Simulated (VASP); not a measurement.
# YbPd (Pm-3m) in VASP: further runs

Runs on YbPd. Level: PBEsol. Tasks: single point.

Program: VASP 6.6.1. These are calculated values, not measurements. Logs are shortened: lines on timing, memory, paths and dates and some standing lists are left out, and cuts for length are marked.

## Step 1: Starting point

The structure is cubic, space group Pm-3m (No. 221). Conventional cell: a = 3.447 Å, b = 3.447 Å, c = 3.447 Å, α = 90.00°, β = 90.00°, γ = 90.00°. Around Yb (site symmetry m-3m) lie 8 Pd at 2.99 Å. Pd (site symmetry m-3m) is surrounded by 8 Yb at 2.99 Å.

## Step 2: Single point, PBEsol

The input, INCAR:

```
ALGO = Normal
EDIFF = 1E-7
ENCUT = 520
GGA = PS
ISIF = 2
ISMEAR = -1
LASPH = True
LCHARG = True
LELF = True
LREAL = False
LVHAR = True
LWAVE = False
NBANDS = 24
NELM = 80
PREC = Accurate
SIGMA = 0.1
```

The input, KPOINTS:

```
k-points
0
Gamma
  8 8 8
```

The input, POSCAR:

```
YbPd
1.0
    3.4470000000      0.0000000000      0.0000000000
    0.0000000000      3.4470000000      0.0000000000
    0.0000000000      0.0000000000      3.4470000000
Yb Pd
1 1
Direct
    0.5000000000      0.5000000000      0.5000000000
    0.0000000000      0.0000000000      0.0000000000
```

Potentials or basis: VASP PAW PBE potentials, release 64 (Yb, Pd).

Run with:

```console
$ cat potpaw_PBE.64/Yb/POTCAR potpaw_PBE.64/Pd/POTCAR > POTCAR
$ mpirun -np 1 vasp_std > vasp.out
```

OUTCAR:

```text
EDIFF = 1E-7
   ENCUT = 520
   GGA = PS
   ISIF = 2
   ISMEAR = -1
   LASPH = True
   LREAL = False
   NELM = 80
   PREC = Accurate

 ion  position               nearest neighbor table
   1  0.500  0.500  0.500-   2 2.99   2 2.99   2 2.99   2 2.99   2 2.99   2 2.99   2 2.99   2 2.99

   2  0.000  0.000  0.000-   1 2.99   1 2.99   1 2.99   1 2.99   1 2.99   1 2.99   1 2.99   1 2.99

  LATTYP: Found a simple cubic cell.
 ALAT       =     3.4470000000

  Lattice vectors:

 A1 = (   3.4470000000,   0.0000000000,   0.0000000000)
 A2 = (   0.0000000000,   3.4470000000,   0.0000000000)
 A3 = (   0.0000000000,   0.0000000000,   3.4470000000)

Analysis of symmetry for initial positions (statically):
=====================================================================
 Subroutine PRICEL returns:
 Original cell was already a primitive cell.

 Routine SETGRP: Setting up the symmetry group for a
 simple cubic supercell.

 Subroutine GETGRP returns: Found 48 space group operations
 (whereof 48 operations were pure point group operations)
 out of a pool of 48 trial point group operations.

The static configuration has the point symmetry O_h .

Analysis of symmetry for dynamics (positions and initial velocities):
=====================================================================
 Subroutine PRICEL returns:
 Original cell was already a primitive cell.

 Routine SETGRP: Setting up the symmetry group for a
 simple cubic supercell.

 Subroutine GETGRP returns: Found 48 space group operations
 (whereof 48 operations were pure point group operations)
 out of a pool of 48 trial point group operations.

The dynamic configuration has the point symmetry O_h .

 Subroutine INISYM returns: Found 48 space group operations
 (whereof 48 operations are pure point group operations),
 and found     1 'primitive' translations

----------------------------------------------------------------------------------------

                                     Primitive cell

  volume of cell :      40.9566

  direct lattice vectors                    reciprocal lattice vectors
     3.447000000  0.000000000  0.000000000     0.290107340  0.000000000  0.000000000
     0.000000000  3.447000000  0.000000000     0.000000000  0.290107340  0.000000000
     0.000000000  0.000000000  3.447000000     0.000000000  0.000000000  0.290107340

  length of vectors
     3.447000000  3.447000000  3.447000000     0.290107340  0.290107340  0.290107340

  position of ions in fractional coordinates (direct lattice)
     0.500000000  0.500000000  0.500000000
     0.000000000  0.000000000  0.000000000

  ion indices of the primitive-cell ions
   primitive index   ion index
                 1           1
                 2           2

----------------------------------------------------------------------------------------

 KPOINTS: k-points

Automatic generation of k-mesh.
 Grid dimensions read from file:
 generate k-points for:    8    8    8

 Generating k-lattice:

  Cartesian coordinates                     Fractional coordinates (reciprocal lattice)
     0.036263417  0.000000000  0.000000000     0.125000000  0.000000000  0.000000000
     0.000000000  0.036263417  0.000000000     0.000000000  0.125000000  0.000000000
     0.000000000  0.000000000  0.036263417     0.000000000  0.000000000  0.125000000

  Length of vectors
     0.036263417  0.036263417  0.036263417

  Shift w.r.t. Gamma in fractional coordinates (k-lattice)
     0.000000000  0.000000000  0.000000000

 Subroutine IBZKPT returns following result:
 ===========================================

 Found     35 irreducible k-points:

 Following reciprocal coordinates:
            Coordinates               Weight
  0.000000  0.000000  0.000000      1.000000
  0.125000  0.000000  0.000000      6.000000
  0.250000  0.000000  0.000000      6.000000
  0.375000  0.000000  0.000000      6.000000
  0.500000  0.000000  0.000000      3.000000
  0.125000  0.125000  0.000000     12.000000
[... 16 lines left out ...]
  0.375000  0.375000  0.125000     24.000000
  0.500000  0.375000  0.125000     24.000000
 [... further k-points ...]
   k-points           NKPTS =     35   k-points in BZ     NKDIM =     35   number of bands    NBANDS=     24
   number of dos      NEDOS =    301   number of ions     NIONS =      2
   total plane-waves  NPLWV =  21952
   dimension x,y,z NGX =    28 NGY =   28 NGZ =   28
   dimension x,y,z NGXF=    56 NGYF=   56 NGZF=   56
   ions per type =               1   1
   NGX,Y,Z   is equivalent  to a cutoff of  13.50, 13.50, 13.50 a.u.
   NGXF,Y,Z  is equivalent  to a cutoff of  27.01, 27.01, 27.01 a.u.
 SYSTEM =  unknown system
   PREC   = accura    normal or accurate (medium, high low for compatibility)
   ISTART =      0    job   : 0-new  1-cont  2-samecut
   ICHARG =      2    charge: 1-file 2-atom 10-const
   ISPIN  =      1    spin polarized calculation?
   LNONCOLLINEAR =      F non collinear calculations
   LSORBIT =      F    spin-orbit coupling
   LASPH  =      T    aspherical Exc in radial PAW
   ENCUT  =  520.0 eV  38.22 Ry    6.18 a.u.   6.41  6.41  6.41*2*pi/ulx,y,z
   NELM   =     80;   NELMIN=  2; NELMDL= -5     # of ELM steps
   EDIFF  = 0.1E-06   stopping-criterion for ELM
   LREAL  =      F    real-space projection
   EDIFFG = 0.1E-05   stopping-criterion for IOM
   NSW    =      0    number of steps for IOM
   IBRION =     -1    ionic relax: 0-MD 1-quasi-New 2-CG
   NFREE  =      0    steps in history (QN), initial steepest desc. (CG)
   ISIF   =      2    stress and relaxation
   ISYM   =      2    0-nonsym 1-usesym 2-fastsym
   POTIM  = 0.5000    time-step for ionic-motion
   TEBEG  =    0.0;   TEEND  =   0.0 temperature during run
   PSTRESS=    0.0 pullay stress
   NELECT =      34.0000    total number of electrons
   NUPDOWN=      -1.0000    fix difference up-down
   EMIN   =  10.00;   EMAX   =-10.00  energy-range for DOS
   EFERMI =   0.00;   METHOD = LEGACY
   ISMEAR =    -1;   SIGMA  =   0.10  broadening in eV -4-tet -1-fermi 0-gaus
   EFERMI_NEDOS =   21; number of points for ismear=-14 and -15
   IALGO  =     38    algorithm
   IMIX   =      4    mixing-type and parameters
     AMIX     =   0.40;   BMIX     =  1.00
     AMIX_MAG =   1.60;   BMIX_MAG =  1.00
  volume/ion in A,a.u.               =      20.48       138.19
  Fermi-wavevector in a.u.,A,eV,Ry     =   1.538603  2.907538 32.209053  2.367299
  Thomas-Fermi vector in A             =   2.644948
   LORBIT       =      0    0 simple, 1 ext, 2 COOP (PROOUT), +10 PAW based schemes
   GGA     = PS    functional components
   LHFCALC =     F    Hartree Fock is set to
   AEXX    =    0.0000 exact exchange contribution
   IVDW    =     0    specifies the selected vdW correction
   LEPSILON=     F    determine dielectric tensor
   LRPA    =     F    only Hartree local field effects (RPA)
 non-spin polarized calculation
  energy-cutoff  :      520.00
  volume of cell :       40.96
 maximum number of plane-waves:      1141
 NGX is ok and might be reduce to    28
   NGX = 13   NGY = 13   NGZ = 13

 number of electron      33.9999988 magnetization

 Free energy of the ion-electron system (eV)
  ---------------------------------------------------
  ext. energy  EPLUGINS =         0.00000000
  ---------------------------------------------------
  free energy    TOTEN  =       -11.45686908 eV

  energy without entropy =      -11.30218873  energy(sigma->0) =      -11.37952890

 E-fermi :   4.9950     XC(G=0): -11.9315

 val. band max:        4.9828949151   @ k =   0.5000   0.2500   0.2500
 cond. band min:       5.0759741933   @ k =   0.5000   0.3750   0.3750
 fundamental gap:      0.0930792782
 Fermi energy:         4.9950328251

 k-point     1 :       0.0000    0.0000    0.0000
  band No.  band energies     occupation
      1     -46.3900      2.00000
      2     -18.5102      2.00000
      3     -18.5102      2.00000
      4     -18.5102      2.00000
      5      -1.2967      2.00000
      6       1.0411      2.00000
[... 16 lines left out ...]
     23      12.8603      0.00000
     24      12.8603      0.00000

 k-point     2 :       0.1250    0.0000    0.0000
  band No.  band energies     occupation
      1     -46.3877      2.00000
      2     -18.5706      2.00000
      3     -18.5064      2.00000
      4     -18.5064      2.00000
      5      -1.0075      2.00000
      6       1.1098      2.00000
[... 16 lines left out ...]
     23      12.2018      0.00000
     24      14.4833      0.00000

 k-point     3 :       0.2500    0.0000    0.0000
  band No.  band energies     occupation
      1     -46.3822      2.00000
      2     -18.7130      2.00000
      3     -18.4971      2.00000
      4     -18.4971      2.00000
      5      -0.2003      2.00000
      6       1.2862      2.00000
[... 16 lines left out ...]
     23      11.9885      0.00000
     24      16.4596      0.00000

 k-point     4 :       0.3750    0.0000    0.0000
  band No.  band energies     occupation
      1     -46.3767      2.00000
      2     -18.8511      2.00000
      3     -18.4879      2.00000
      4     -18.4879      2.00000
      5       0.9111      2.00000
      6       1.4811      2.00000
[... 16 lines left out ...]
     23      12.4088      0.00000
     24      17.8684      0.00000

 k-point     5 :       0.5000    0.0000    0.0000
  band No.  band energies     occupation
      1     -46.3744      2.00000
      2     -18.9071      2.00000
      3     -18.4840      2.00000
      4     -18.4840      2.00000
      5       1.5594      2.00000
      6       1.5684      2.00000
[... 451 lines left out ...]
 k-point    22 :       0.5000    0.2500    0.1250
  band No.  band energies     occupation
      1     -46.3651      2.00000
      2     -18.8657      2.00000
      3     -18.6594      2.00000
      4     -18.5183      2.00000
      5       1.3505      2.00000
      6       1.5044      2.00000
[... 16 lines left out ...]
     23      13.5214      0.00000
     24      15.7834      0.00000

 k-point    23 :       0.3750    0.3750    0.1250
  band No.  band energies     occupation
      1     -46.3621      2.00000
      2     -18.7967      2.00000
      3     -18.7875      2.00000
      4     -18.5102      2.00000
      5       1.1528      2.00000
      6       1.4033      2.00000
[... 16 lines left out ...]
     23      13.7157      0.00000
     24      14.8474      0.00000

 k-point    24 :       0.5000    0.3750    0.1250
  band No.  band energies     occupation
      1     -46.3600      2.00000
      2     -18.8433      2.00000
      3     -18.7835      2.00000
      4     -18.5046      2.00000
      5       1.1294      2.00000
      6       1.3145      2.00000
[... 16 lines left out ...]
     23      13.5737      0.00000
     24      14.9054      0.00000

 [... further k-points ...]
[... 5 lines left out ...]
  --------------------------------------------------------------------------------------
  -------------------------------------------------------------------------------------
  Total       -0.2347096     -0.2347096     -0.2347096     -0.0000000     -0.0000000      0.0000000
  in kB       -9.1815841     -9.1815841     -9.1815841     -0.0000000     -0.0000000      0.0000000
  external PRESSURE =      -9.1815841 kB  Pullay stress =       0.0000000 kB

 VOLUME and BASIS-vectors are now :
 -----------------------------------------------------------------------------
  energy-cutoff  :      520.00
  volume of cell :       40.96
      direct lattice vectors                 reciprocal lattice vectors
     3.447000000  0.000000000  0.000000000     0.290107340  0.000000000  0.000000000
     0.000000000  3.447000000  0.000000000     0.000000000  0.290107340  0.000000000
     0.000000000  0.000000000  3.447000000     0.000000000  0.000000000  0.290107340

 POSITION                                       TOTAL-FORCE (eV/Angst)
 -----------------------------------------------------------------------------------
      1.72350      1.72350      1.72350         0.000000      0.000000      0.000000
      0.00000      0.00000      0.00000         0.000000      0.000000      0.000000
 -----------------------------------------------------------------------------------
    total drift:                                0.000000      0.000000      0.000000

  FREE ENERGIE OF THE ION-ELECTRON SYSTEM (eV)
  ---------------------------------------------------
  free  energy   TOTEN  =       -11.4568690813 eV

  energy  without entropy=      -11.3021887269  energy(sigma->0) =      -11.37952890
```

Wall time 50 s (1 thread of Intel Xeon Platinum 8488C (Sapphire Rapids), shared host); peak memory 0.19 GiB.

What came out:

* Free energy: -11.4569 eV
* Pressure: -0.9 GPa
* Band gap on the k mesh: none (metal or under the smearing width)

Caveat: the PAW data sets were made with another functional, which shifts forces and pressure a little; without U or exact exchange the f levels are misplaced, which can shift volumes. Spin-orbit coupling is left out, which matters for the levels of Yb.

## Step 3: Single point, PBEsol

This run uses another cell than the first one, of 21.09 Å³/atom, 1.030 times its volume.

The input, INCAR:

```
SYSTEM = YbPd
PREC = Accurate
ENCUT = 520
EDIFF = 1E-7
ISMEAR = -1
SIGMA = 0.1
LREAL = .FALSE.
LASPH = .TRUE.
NELM = 80
ALGO = Normal
ISIF = 2
LWAVE = .FALSE.
LCHARG = .FALSE.
GGA = PS
NBANDS = 24
```

The input, KPOINTS:

```
regular mesh
0
G
  8 8 8
  0 0 0
```

The input, POSCAR:

```
YbPd
1.0
    3.4811309326      0.0000000000      0.0000000000
    0.0000000000      3.4811309326      0.0000000000
    0.0000000000      0.0000000000      3.4811309326
Yb Pd
1 1
Direct
    0.5000000000      0.5000000000      0.5000000000
    0.0000000000      0.0000000000      0.0000000000
```

Potentials or basis: VASP PAW PBE potentials, release 64 (Yb, Pd).

Run with:

```console
$ cat potpaw_PBE.64/Yb/POTCAR potpaw_PBE.64/Pd/POTCAR > POTCAR
$ mpirun -np 1 vasp_std > vasp.out
```

It took 47 s on 1 thread of Intel Xeon Platinum 8488C (Sapphire Rapids), shared host; peak memory 0.19 GiB.

The run converged. Its results:

```
Free energy            : -11.4407 eV
Pressure               : -3.4 GPa
Band gap on the k mesh : none (metal or under the smearing width)
```

Levels at points of the mesh, in eV from the Fermi level:
```tsv
k point	band 14	band 15	band 16	band 17	band 18	band 19	band 20	band 21
(0.00, 0.00, 0.00)	-0.44	-0.44	-0.44	-0.40	2.69	2.69	7.15	7.15
(0.50, 0.00, 0.00)	-0.36	-0.31	-0.31	-0.28	-0.15	1.64	3.38	3.38
(0.50, 0.50, 0.00)	-0.45	-0.37	-0.36	-0.24	1.62	1.62	3.00	6.05
(0.50, 0.50, 0.50)	-0.38	-0.38	-0.38	-0.28	-0.28	-0.28	4.58	8.29
```

Caveat: the PAW data sets were made with another functional, which shifts forces and pressure a little; without U or exact exchange the f levels are misplaced, which can shift volumes. Spin-orbit coupling is left out, which matters for the levels of Yb.

## Step 4: Single point, PBEsol

This run uses another cell than the first one, of 21.71 Å³/atom, 1.060 times its volume.

The input, INCAR:

```
SYSTEM = YbPd
  PREC = Accurate
  ENCUT = 520
  EDIFF = 1E-6
  ISMEAR = -1
  SIGMA = 0.1
  LREAL = .FALSE.
  LASPH = .TRUE.
  NELM = 100
  ALGO = Normal
  ISIF = 2
  LWAVE = .FALSE.
  LCHARG = .FALSE.
  GGA = PS
  NBANDS = 24
```

The input, KPOINTS:

```
Automatic mesh
0
G
  8 8 8
  0 0 0
```

The input, POSCAR:

```
YbPd
1.0
    3.5146053989      0.0000000000      0.0000000000
    0.0000000000      3.5146053989      0.0000000000
    0.0000000000      0.0000000000      3.5146053989
Yb Pd
1 1
Direct
    0.5000000000      0.5000000000      0.5000000000
    0.0000000000      0.0000000000      0.0000000000
```

Run with:

```console
$ cat potpaw_PBE.64/Yb/POTCAR potpaw_PBE.64/Pd/POTCAR > POTCAR
$ mpirun -np 1 vasp_std > vasp.out
```

Run time: 40 s. Hardware: 1 thread of Intel Xeon Platinum 8488C (Sapphire Rapids), shared host; peak memory 0.19 GiB.

Results (log left out):

```yaml
Free_energy: -11.4092 eV
Pressure: -4.9 GPa
Band_gap_on_the_k_mesh: none (metal or under the smearing width)
```

Levels at points of the mesh, in eV from the Fermi level:
```tsv
k point	band 14	band 15	band 16	band 17	band 18	band 19	band 20	band 21
(0.00, 0.00, 0.00)	-0.43	-0.43	-0.43	-0.40	2.66	2.66	7.00	7.00
(0.50, 0.00, 0.00)	-0.36	-0.32	-0.32	-0.28	-0.18	1.68	3.36	3.36
(0.50, 0.50, 0.00)	-0.44	-0.37	-0.36	-0.25	1.55	1.55	2.93	5.93
(0.50, 0.50, 0.50)	-0.38	-0.38	-0.38	-0.22	-0.22	-0.22	4.42	8.04
```

Caveat: the PAW data sets were made with another functional, which shifts forces and pressure a little; without U or exact exchange the f levels are misplaced, which can shift volumes. Spin-orbit coupling is left out, which matters for the levels of Yb.

## Step 5: The runs side by side

```tsv
cell	gap on the mesh (eV)	pressure (GPa)
Pm-3m, 20.48 Å³/atom	none	-0.9
Pm-3m, 21.09 Å³/atom	none	-3.4
Pm-3m, 21.71 Å³/atom	none	-4.9
```

Alike in all rows: task single point; level PBEsol; potentials or basis VASP PAW PBE potentials, release 64 (Yb, Pd); no spin polarisation; k mesh 8 × 8 × 8; cutoff (eV) 520; smearing fermi-dirac 0.1 eV.

Every run on the cell as given and a fine mesh finds a metal.

Caveats: the PAW data sets were made with another functional, which shifts forces and pressure a little; without U or exact exchange the f levels are misplaced, which can shift volumes.

Total energies depend on the potentials used, so only differences within one code and one set of settings carry meaning.
